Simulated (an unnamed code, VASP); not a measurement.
# ZnSe (Stilleite): VASP beside the unnamed code, part 3 of 3

Aim: how closely do two programs agree when they are given the same cell, functional and k mesh? The cell is taken from a series of runs on this material, whose earlier steps may have relaxed, scaled, displaced or heated it; both programs get it as it stands.

VASP 6.6.1 and the unnamed code.

So far: The structure; the unnamed code: zone-centre phonons, PBE; VASP: zone-centre phonons, PBE.

## 3. VASP: zone-centre phonons, PBE (continued)

Level of this step: PBE; plane waves and PAW (Zn, Se) (VASP).

Numbers of over 12 decimals in the logs are rounded to 6 here.

Parts of OUTCAR (step 3):

```text
ion  position               nearest neighbor table
   1  0.000  0.000  0.000-   2 2.48   2 2.48   2 2.48   2 2.48
   2  0.750  0.750  0.750-   1 2.48   1 2.48   1 2.48   1 2.48

  LATTYP: Found a body centered tetragonal cell.
 ALAT       =     4.0685861146
 C/A-ratio  =     1.3949078470

 Subroutine GETGRP returns: Found  8 space group operations
 (whereof  8 operations were pure point group operations)

The static configuration has the point symmetry D_2d.

 Found    163 irreducible k-points:

   k-points           NKPTS =    163   k-points in BZ     NKDIM =    163   number of bands    NBANDS=     15

   dimension x,y,z NGX =    30 NGY =   30 NGZ =   30
   dimension x,y,z NGXF=    60 NGYF=   60 NGZF=   60

   ENCUT  =  500.0 eV  36.75 Ry    6.06 a.u.   7.37  7.37  7.42*2*pi/ulx,y,z

   NELECT =      18.0000    total number of electrons

 k-points in reciprocal lattice and weights: Automatic mesh
   0.00000000  0.00000000  0.00000000       0.001
   0.08333333  0.00000000  0.00000000       0.005
   0.16666667  0.00000000  0.00000000       0.005
   0.25000000  0.00000000  0.00000000       0.005
   0.33333333  0.00000000  0.00000000       0.005
   0.41666667  0.00000000  0.00000000       0.005
   0.50000000  0.00000000  0.00000000       0.002
   0.08333333  0.08333333  0.00000000       0.001
   0.16666667  0.08333333  0.00000000       0.005
[...]
-0.33333333  0.16666667  0.50000000       0.002
  -0.25000000  0.25000000  0.50000000       0.001

 average (electrostatic) potential at core
       1 -37.2879       2 -56.1740

  Total        0.0602963      0.0602963      0.1952289      0.0000000      0.0000000      0.0000000
  in kB        2.0566261      2.0566261      6.6589948      0.0000000      0.0000000      0.0000000
  external PRESSURE =       3.5907490 kB  Pullay stress =       0.0000000 kB

  energy-cutoff  :      500.00
  volume of cell :       46.97
      direct lattice vectors                 reciprocal lattice vectors
     0.000000000  2.876924831  2.837651349    -0.173796685  0.173796685  0.176202055
     2.876924831  0.000000000  2.837651349     0.173796685 -0.173796685  0.176202055
     2.876924831  2.876924831  0.000000000     0.173796685  0.173796685 -0.176202055

 POSITION                                       TOTAL-FORCE (eV/Angst)
 -----------------------------------------------------------------------------------
      0.00000      0.00000      0.00000         0.000000      0.000000      0.000000
      4.31539      4.31539      4.25648        -0.000000     -0.000000      0.000000
 -----------------------------------------------------------------------------------
    total drift:                                0.000001      0.000001     -0.000000

 MACROSCOPIC STATIC DIELECTRIC TENSOR (including local field effects in DFT)
 ------------------------------------------------------
           7.452953     0.000000     0.000000
          -0.000000     7.452953     0.000000
           0.000000    -0.000000     7.422214
 ------------------------------------------------------

 PIEZOELECTRIC TENSOR (including local field effects)  for field in x, y, z        (C/m^2)
          XX          YY          ZZ          XY          YZ          ZX
  --------------------------------------------------------------------------------
  x     0.00000     0.00000     0.00000     0.00000     0.70644     0.00000
  y     0.00000     0.00000     0.00000     0.00000     0.00000     0.70644
  z     0.00000     0.00000     0.00000     0.72714     0.00000     0.00000

 BORN EFFECTIVE CHARGES (including local field effects) (in |e|, cummulative output)
 ---------------------------------------------------------------------------------
 ion    1
    1     2.12182     0.00000    -0.00000
    2     0.00000     2.12182    -0.00000
    3     0.00000     0.00000     2.07686
 ion    2
    1    -2.12182     0.00000     0.00000
    2     0.00000    -2.12182     0.00000
    3     0.00000     0.00000    -2.07686

 Eigenvectors and eigenvalues of the dynamical matrix
 ----------------------------------------------------

   1 f  =    5.929571 THz    37.256595 2PiTHz  197.789206 cm-1    24.522725 meV
             X         Y         Z           dx          dy          dz
      0.000000  0.000000  0.000000     0.000000    0.000000   -0.742803
      4.315387  4.315387  4.256477    -0.000000   -0.000000    0.669510

   2 f  =    5.925206 THz    37.229167 2PiTHz  197.643598 cm-1    24.504672 meV
             X         Y         Z           dx          dy          dz
      0.000000  0.000000  0.000000    -0.000000   -0.740246   -0.000000
      4.315387  4.315387  4.256477     0.000000    0.672336    0.000000

   3 f  =    5.925206 THz    37.229167 2PiTHz  197.643598 cm-1    24.504672 meV
             X         Y         Z           dx          dy          dz
      0.000000  0.000000  0.000000     0.740246   -0.000000    0.000000
      4.315387  4.315387  4.256477    -0.672336    0.000000    0.000000

   4 f/i=    0.005718 THz     0.035929 2PiTHz    0.190743 cm-1     0.023649 meV
             X         Y         Z           dx          dy          dz
      0.000000  0.000000  0.000000     0.305380    0.598981    0.000000
      4.315387  4.315387  4.256477     0.336226    0.659482    0.000000

   5 f/i=    0.005718 THz     0.035929 2PiTHz    0.190743 cm-1     0.023649 meV
             X         Y         Z           dx          dy          dz
      0.000000  0.000000  0.000000     0.598981   -0.305380   -0.000000
      4.315387  4.315387  4.256477     0.659482   -0.336226   -0.000000

   6 f/i=    0.028323 THz     0.177958 2PiTHz    0.944749 cm-1     0.117134 meV
             X         Y         Z           dx          dy          dz
      0.000000  0.000000  0.000000     0.000000   -0.000000    0.669510
      4.315387  4.315387  4.256477     0.000000   -0.000000    0.742803

 MACROSCOPIC STATIC DIELECTRIC TENSOR IONIC CONTRIBUTION
 ------------------------------------------------------
           3.376038    -0.000000    -0.000000
          -0.000000     3.376038    -0.000000
          -0.000000    -0.000000     3.231997
 ------------------------------------------------------

 ELASTIC MODULI CONTR FROM IONIC RELAXATION (kBar)
 Direction    XX          YY          ZZ          XY          YZ          ZX
 --------------------------------------------------------------------------------
 XX           0.0000      0.0000      0.0000      0.0000      0.0000      0.0000
 YY           0.0000      0.0000      0.0000      0.0000      0.0000      0.0000
 ZZ           0.0000      0.0000      0.0000      0.0000      0.0000      0.0000
 XY           0.0000      0.0000      0.0000   -139.8887      0.0000      0.0000
 YZ           0.0000      0.0000      0.0000      0.0000   -144.9182      0.0000
 ZX           0.0000      0.0000      0.0000      0.0000      0.0000   -132.6608
 --------------------------------------------------------------------------------

 PIEZOELECTRIC TENSOR IONIC CONTR  for field in x, y, z        (C/m^2)
          XX          YY          ZZ          XY          YZ          ZX
  --------------------------------------------------------------------------------
  x     0.00000     0.00000     0.00000     0.00000    -0.65817     0.00000
  y     0.00000     0.00000     0.00000     0.00000     0.00000    -0.62972
  z     0.00000     0.00000     0.00000    -0.63270     0.00000     0.00000
```

The dielectric response converges more slowly with the mesh than energies do, so tensor and charges may still move on a finer one.

## 4. Side by side

Known differences besides the potentials themselves: fixed occupations in the unnamed code, narrow Gaussian smearing in VASP; VASP's response is taken on the typed mesh, the unnamed code refines its own for the field response alone; the data sets hold 28 valence electrons in the unnamed code (on its PAW soft_1 files) and 18 in VASP; the cutoff is 420 eV in the unnamed code and 500 eV in VASP. Total energies have different zeros and are not compared.

Compared:

```
                                     quantity  unnamed  VASP  difference
                                        ε∞ xx    7.37   7.45     -1.11 %
                                        ε∞ yy    7.37   7.45     -1.11 %
                                        ε∞ zz    7.32   7.42     -1.33 %
Born charge of Zn1 (mean of the diagonal) (e)    2.10   2.11       -0.01
Born charge of Se2 (mean of the diagonal) (e)   -2.10  -2.11       +0.01
```

Zone-centre modes by rising frequency (cm⁻¹; imaginary ones negative):

```
program                                  modes
 unnamed    0.0, 0.0, 0.0, 195.0, 195.7, 195.7
   VASP  -0.9, -0.2, -0.2, 197.6, 197.6, 197.8
```

The two lists differ in the order or number of single and degenerate modes, so they aren't paired one by one; the r.m.s. figure in the results sets the two lists side by side in order.

## 5. Summary of results

```
r.m.s. difference of the optical zone-centre modes, each program's sorted by frequency (zone-centre phonons, PBE) : 2.2 cm⁻¹
difference in ε∞ zz (zone-centre phonons, PBE)                                                                    : -1.3 %
```

In words: The r.m.s. difference of the optical zone-centre modes, each program's sorted by frequency is 2.2 cm⁻¹ (zone-centre phonons, PBE). The data sets hold unlike numbers of valence electrons (28 in the unnamed code and 18 in VASP), so part of the differences may come from the potentials. Among the rows given in per cent, the largest difference of the zone-centre phonons, PBE pair is in ε∞ zz, -1.3 %. How closely two codes agree says nothing of how well the functional describes the real material.

Wall times of the underlying runs (PBE, ZnSe, 2 atoms, k-mesh 12×12×12), on shared hosts:

| program | run | cutoff | hardware | wall time |
| --- | --- | --- | --- | --- |
| VASP | DFPT phonons and dielectric response | 500 eV | 2 MPI ranks of Intel Xeon 6975P-C (Granite Rapids) | not given |
| unnamed code | DFPT phonons | 420 eV | 4 threads of Arm Neoverse V2 | 3 min |

[Lines on the potential files, build, host, timing and source positions are cut from VASP's logs without a mark.]

[Logs are printed without paths, hosts, clocks, repeated set-up lines and the standing remarks that a program may print on its own settings, such as how far it seeks lower states.]

[Hosts, paths, dates, database ids (printed as entryN), source tags and the programs' standing remarks are cut or masked in the printed files.]

[VASP runs that did not converge can be left out without a line of their own.]
